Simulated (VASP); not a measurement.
# CdPd (P4/mmm) in VASP: notebook

CdPd is run at these levels: PBEsol; tasks: electric field gradients.

Everything below comes from runs of VASP 6.6.1. Logs are shortened: lines on timing, memory, paths and dates and some standing lists are left out, and cuts for length are marked.

## 1. The cell of the first run

The structure is tetragonal, space group P4/mmm (No. 123). The conventional cell has a = 3.048 Å, b = 3.048 Å, c = 3.655 Å, α = 90.00°, β = 90.00°, γ = 90.00°. Cd (site symmetry 4/mmm) has 8 Pd at 2.83 Å and 6 Cd at 3.05 to 3.66 Å within 3.7 Å. Within 3.7 Å of Pd (site symmetry 4/mmm) lie 8 Cd at 2.83 Å and 6 Pd at 3.05 to 3.66 Å.

## 2. Electric field gradients, PBEsol (16.97 Å³/atom)

File INCAR:

```
SYSTEM = CdPd
PREC     = Accurate       ! precision mode
ENCUT    = 520            ! plane-wave cutoff, eV
EDIFF    = 1E-8           ! SCF threshold, eV
ISMEAR   = -1             ! smearing method
SIGMA    = 0.05           ! smearing width, eV
LREAL    = .False.        ! projectors in reciprocal space
LASPH    = .True.         ! aspherical terms in the spheres
NELM     = 100            ! most SCF steps
ALGO     = Normal         ! electronic algorithm
ISIF     = 2              ! what is computed and relaxed
LWAVE    = .False.        ! write WAVECAR
LCHARG   = .False.        ! write CHGCAR
GGA      = PS             ! functional
LEFG     = .True.       
NBANDS   = 18             ! bands
```

File KPOINTS:

```
regular mesh
0
Gamma
  11 11 9
  0 0 0
```

File POSCAR:

```
CdPd
1.0
    3.0476509155      0.0000000000      0.0000000000
    0.0000000000      3.0476509155      0.0000000000
    0.0000000000      0.0000000000      3.6550470584
Cd Pd
1 1
Direct
    0.0000000000      0.0000000000      0.0000000000
    0.5000000000      0.5000000000      0.5000000000
```

Potentials or basis: VASP PAW PBE potentials, release 64 (Cd, Pd).

Launch:

```
> cat potpaw_PBE.64/Cd/POTCAR potpaw_PBE.64/Pd/POTCAR > POTCAR
> mpirun -np 1 vasp_std > vasp.out
```

OUTCAR:

```text
SYSTEM = CdPd
   PREC = Accurate
   ENCUT = 520
   EDIFF = 1E-8
   ISMEAR = -1
   LREAL = .False.
   LASPH = .True.
   NELM = 100
   ISIF = 2
   GGA = PS

 ion  position               nearest neighbor table
   1  0.000  0.000  0.000-   2 2.83   2 2.83   2 2.83   2 2.83   2 2.83   2 2.83   2 2.83   2 2.83

   2  0.500  0.500  0.500-   1 2.83   1 2.83   1 2.83   1 2.83   1 2.83   1 2.83   1 2.83   1 2.83

  LATTYP: Found a simple tetragonal cell.
 ALAT       =     3.0476509155
 C/A-ratio  =     1.1992997754

  Lattice vectors:

 A1 = (   3.0476509155,   0.0000000000,   0.0000000000)
 A2 = (   0.0000000000,   3.0476509155,   0.0000000000)
 A3 = (   0.0000000000,   0.0000000000,   3.6550470584)

Analysis of symmetry for initial positions (statically):
=====================================================================
 Subroutine PRICEL returns:
 Original cell was already a primitive cell.

 Routine SETGRP: Setting up the symmetry group for a
 simple tetragonal supercell.

 Subroutine GETGRP returns: Found 16 space group operations
 (whereof 16 operations were pure point group operations)
 out of a pool of 16 trial point group operations.

The static configuration has the point symmetry D_4h.

Analysis of symmetry for dynamics (positions and initial velocities):
=====================================================================
 Subroutine PRICEL returns:
 Original cell was already a primitive cell.

 Routine SETGRP: Setting up the symmetry group for a
 simple tetragonal supercell.

 Subroutine GETGRP returns: Found 16 space group operations
 (whereof 16 operations were pure point group operations)
 out of a pool of 16 trial point group operations.

The dynamic configuration has the point symmetry D_4h.

 Subroutine INISYM returns: Found 16 space group operations
 (whereof 16 operations are pure point group operations),
 and found     1 'primitive' translations

----------------------------------------------------------------------------------------

                                     Primitive cell

  volume of cell :      33.9487

  direct lattice vectors                    reciprocal lattice vectors
     3.047650915  0.000000000  0.000000000     0.328121569  0.000000000  0.000000000
     0.000000000  3.047650915  0.000000000     0.000000000  0.328121569  0.000000000
     0.000000000  0.000000000  3.655047058     0.000000000  0.000000000  0.273594289

  length of vectors
     3.047650915  3.047650915  3.655047058     0.328121569  0.328121569  0.273594289

  position of ions in fractional coordinates (direct lattice)
     0.000000000  0.000000000  0.000000000
     0.500000000  0.500000000  0.500000000

  ion indices of the primitive-cell ions
   primitive index   ion index
                 1           1
                 2           2

----------------------------------------------------------------------------------------

 KPOINTS: regular mesh

Automatic generation of k-mesh.
 Grid dimensions read from file:
 generate k-points for:   11   11    9

 Generating k-lattice:

  Cartesian coordinates                     Fractional coordinates (reciprocal lattice)
     0.029829234  0.000000000  0.000000000     0.090909091  0.000000000  0.000000000
     0.000000000  0.029829234  0.000000000     0.000000000  0.090909091  0.000000000
     0.000000000  0.000000000  0.030399365     0.000000000  0.000000000  0.111111111

  Length of vectors
     0.029829234  0.029829234  0.030399365

  Shift w.r.t. Gamma in fractional coordinates (k-lattice)
     0.000000000  0.000000000  0.000000000

 Subroutine IBZKPT returns following result:
 ===========================================

 Found    105 irreducible k-points:

 Following reciprocal coordinates:
            Coordinates               Weight
  0.000000  0.000000  0.000000      1.000000
  0.090909  0.000000  0.000000      4.000000
  0.181818  0.000000  0.000000      4.000000
  0.272727  0.000000  0.000000      4.000000
  0.363636  0.000000  0.000000      4.000000
  0.454545  0.000000  0.000000      4.000000
[... 16 lines left out ...]
  0.090909  0.000000  0.111111      8.000000
  0.181818  0.000000  0.111111      8.000000
 [... further k-points ...]
   k-points           NKPTS =    105   k-points in BZ     NKDIM =    105   number of bands    NBANDS=     18
   number of dos      NEDOS =    301   number of ions     NIONS =      2
   total plane-waves  NPLWV =  16128
   dimension x,y,z NGX =    24 NGY =   24 NGZ =   28
   dimension x,y,z NGXF=    48 NGYF=   48 NGZF=   56
   ions per type =               1   1
   NGX,Y,Z   is equivalent  to a cutoff of  13.09, 13.09, 12.74 a.u.
   NGXF,Y,Z  is equivalent  to a cutoff of  26.18, 26.18, 25.47 a.u.
 SYSTEM =  CdPd
   PREC   = accura    normal or accurate (medium, high low for compatibility)
   ISTART =      0    job   : 0-new  1-cont  2-samecut
   ICHARG =      2    charge: 1-file 2-atom 10-const
   ISPIN  =      1    spin polarized calculation?
   LNONCOLLINEAR =      F non collinear calculations
   LSORBIT =      F    spin-orbit coupling
   LASPH  =      T    aspherical Exc in radial PAW
   ENCUT  =  520.0 eV  38.22 Ry    6.18 a.u.   5.67  5.67  6.80*2*pi/ulx,y,z
   NELM   =    100;   NELMIN=  2; NELMDL= -5     # of ELM steps
   EDIFF  = 0.1E-07   stopping-criterion for ELM
   LREAL  =      F    real-space projection
   EDIFFG = 0.1E-06   stopping-criterion for IOM
   NSW    =      0    number of steps for IOM
   IBRION =     -1    ionic relax: 0-MD 1-quasi-New 2-CG
   NFREE  =      0    steps in history (QN), initial steepest desc. (CG)
   ISIF   =      2    stress and relaxation
   ISYM   =      2    0-nonsym 1-usesym 2-fastsym
   POTIM  = 0.5000    time-step for ionic-motion
   TEBEG  =    0.0;   TEEND  =   0.0 temperature during run
   PSTRESS=    0.0 pullay stress
   NELECT =      22.0000    total number of electrons
   NUPDOWN=      -1.0000    fix difference up-down
   EMIN   =  10.00;   EMAX   =-10.00  energy-range for DOS
   EFERMI =   0.00;   METHOD = LEGACY
   ISMEAR =    -1;   SIGMA  =   0.05  broadening in eV -4-tet -1-fermi 0-gaus
   EFERMI_NEDOS =   21; number of points for ismear=-14 and -15
   IALGO  =     38    algorithm
   IMIX   =      4    mixing-type and parameters
     AMIX     =   0.40;   BMIX     =  1.00
     AMIX_MAG =   1.60;   BMIX_MAG =  1.00
  volume/ion in A,a.u.               =      16.97       114.55
  Fermi-wavevector in a.u.,A,eV,Ry     =   1.416689  2.677154 27.307006  2.007008
  Thomas-Fermi vector in A             =   2.537997
   LORBIT       =      0    0 simple, 1 ext, 2 COOP (PROOUT), +10 PAW based schemes
   GGA     = PS    functional components
   LHFCALC =     F    Hartree Fock is set to
   AEXX    =    0.0000 exact exchange contribution
   IVDW    =     0    specifies the selected vdW correction
   LEPSILON=     F    determine dielectric tensor
   LRPA    =     F    only Hartree local field effects (RPA)
 non-spin polarized calculation
  energy-cutoff  :      520.00
  volume of cell :       33.95
 maximum number of plane-waves:       929
 NGX is ok and might be reduce to    24
   NGX = 11   NGY = 11   NGZ = 13

 number of electron      21.9999994 magnetization

 Free energy of the ion-electron system (eV)
  ---------------------------------------------------
  ext. energy  EPLUGINS =         0.00000000
  ---------------------------------------------------
  free energy    TOTEN  =        -7.98647705 eV

  energy without entropy =       -7.98313516  energy(sigma->0) =       -7.98480610

 E-fermi :   5.9982     XC(G=0): -12.5203

 val. band max:        5.9574629898   @ k =   0.2727   0.1818   0.4444
 cond. band min:       6.0034160817   @ k =   0.4545   0.0000   0.3333
 fundamental gap:      0.0459530919
 Fermi energy:         5.9982018148

 k-point     1 :       0.0000    0.0000    0.0000
  band No.  band energies     occupation
      1      -3.2790      2.00000
      2      -3.1133      2.00000
      3      -2.5157      2.00000
      4      -2.2648      2.00000
      5      -2.2648      2.00000
      6      -2.0321      2.00000
[... 10 lines left out ...]
     17      20.6330      0.00000
     18      22.3487      0.00000

 k-point     2 :       0.0909    0.0000    0.0000
  band No.  band energies     occupation
      1      -3.2339      2.00000
      2      -3.0504      2.00000
      3      -2.3778      2.00000
      4      -2.2968      2.00000
      5      -2.2523      2.00000
      6      -2.0606      2.00000
[... 10 lines left out ...]
     17      21.8244      0.00000
     18      22.3972      0.00000

 k-point     3 :       0.1818    0.0000    0.0000
  band No.  band energies     occupation
      1      -3.1462      2.00000
      2      -2.8750      2.00000
      3      -2.3813      2.00000
      4      -2.2183      2.00000
      5      -2.1359      2.00000
      6      -1.9342      2.00000
[... 10 lines left out ...]
     17      22.1589      0.00000
     18      22.5567      0.00000

 k-point     4 :       0.2727    0.0000    0.0000
  band No.  band energies     occupation
      1      -3.0535      2.00000
      2      -2.6580      2.00000
      3      -2.4897      2.00000
      4      -2.2328      2.00000
      5      -2.1730      2.00000
      6      -1.1675      2.00000
[... 375 lines left out ...]
      4      -2.2615      2.00000
      5      -2.2615      2.00000
      6      -2.0270      2.00000
[... 10 lines left out ...]
     17      20.5966      0.00000
     18      22.4101      0.00000

 k-point    23 :       0.0909    0.0000    0.1111
  band No.  band energies     occupation
      1      -3.2198      2.00000
      2      -3.0164      2.00000
      3      -2.3528      2.00000
      4      -2.2528      2.00000
      5      -2.1493      2.00000
      6      -2.0556      2.00000
[... 10 lines left out ...]
     17      21.6809      0.00000
     18      22.3437      0.00000

 k-point    24 :       0.1818    0.0000    0.1111
  band No.  band energies     occupation
      1      -3.1351      2.00000
      2      -2.8369      2.00000
      3      -2.4356      2.00000
      4      -2.2329      2.00000
      5      -2.1278      2.00000
      6      -1.7243      2.00000
[... 10 lines left out ...]
     17      21.0842      0.00000
     18      23.0271      0.00000

 [... further k-points ...]

------------------------ aborting loop because EDIFF is reached ----------------------------------------

  FORCE on cell =-STRESS in cart. coord.  units (eV):
  Direction    XX          YY          ZZ          XY          YZ          ZX
  --------------------------------------------------------------------------------------
  -------------------------------------------------------------------------------------
  Total       -0.7065831     -0.7065831     -0.5245253      0.0000000     -0.0000000     -0.0000000
  in kB      -33.3465112    -33.3465112    -24.7544679      0.0000000     -0.0000000     -0.0000000
  external PRESSURE =     -30.4824967 kB  Pullay stress =       0.0000000 kB

 VOLUME and BASIS-vectors are now :
 -----------------------------------------------------------------------------
  energy-cutoff  :      520.00
  volume of cell :       33.95
      direct lattice vectors                 reciprocal lattice vectors
     3.047650915  0.000000000  0.000000000     0.328121569  0.000000000  0.000000000
     0.000000000  3.047650915  0.000000000     0.000000000  0.328121569  0.000000000
     0.000000000  0.000000000  3.655047058     0.000000000  0.000000000  0.273594289

 POSITION                                       TOTAL-FORCE (eV/Angst)
 -----------------------------------------------------------------------------------
      0.00000      0.00000      0.00000         0.000000      0.000000      0.000000
      1.52383      1.52383      1.82752         0.000000      0.000000      0.000000
 -----------------------------------------------------------------------------------
    total drift:                                0.000000      0.000000     -0.000000

  FREE ENERGIE OF THE ION-ELECTRON SYSTEM (eV)
  ---------------------------------------------------
  free  energy   TOTEN  =        -7.9864770502 eV

  energy  without entropy=       -7.9831351593  energy(sigma->0) =       -7.98480610

 Electric field gradients (V/A^2)
---------------------------------------------------------------------
 ion       V_xx      V_yy      V_zz      V_xy      V_xz      V_yz
---------------------------------------------------------------------
   1      16.099    16.099   -32.199    -0.000    -0.000     0.000
   2     -12.611   -12.611    25.222     0.000     0.000    -0.000
---------------------------------------------------------------------

 Electric field gradients after diagonalization (V/A^2)
 (convention: |V_zz| > |V_xx| > |V_yy|)
----------------------------------------------------------------------
 ion       V_xx      V_yy      V_zz     asymmetry (V_yy - V_xx)/ V_zz
----------------------------------------------------------------------
   1      16.099    16.099   -32.199       0.000
   2     -12.611   -12.611    25.222       0.000
----------------------------------------------------------------------

           NMR quadrupolar parameters

 Cq : quadrupolar parameter    Cq=e*Q*V_zz/h
 eta: asymmetry parameters     (V_yy - V_xx)/ V_zz
 Q  : nuclear electric quadrupole moment in mb (millibarn)
----------------------------------------------------------------------
 ion       Cq(MHz)       eta       Q (mb)
----------------------------------------------------------------------
   1      -0.078       0.000       1.000
   2       0.061       0.000       1.000
----------------------------------------------------------------------
```

Wall time 84 s (1 thread of Intel Xeon 8259CL, shared host); peak memory 0.19 GiB.

Results:

```yaml
Free_energy: -7.9865 eV
Pressure: -3.0 GPa
Band_gap_on_the_k_mesh: zero (bands 11 and 12 overlap by 4.90 eV)
Largest_electric_field_gradient_by_atom: Cd -32.2; Pd +25.2 V/Å²
```

Electric field gradients, principal values (V/Å²):
```
atom    least   middle  greatest (by size)
1 Cd   16.099   16.099             -32.199
2 Pd  -12.611  -12.611              25.222
```

Caveat: the cell stands under tension; without QUAD_EFG the Cq values of the log hold for a quadrupole moment of 1 mb, not for the nuclei; the PAW data sets were made with another functional, which shifts forces and pressure a little.

(Part 1 of 2 ends here.)

The gap in the log of VASP goes by the Fermi energy; the results here count the filled bands.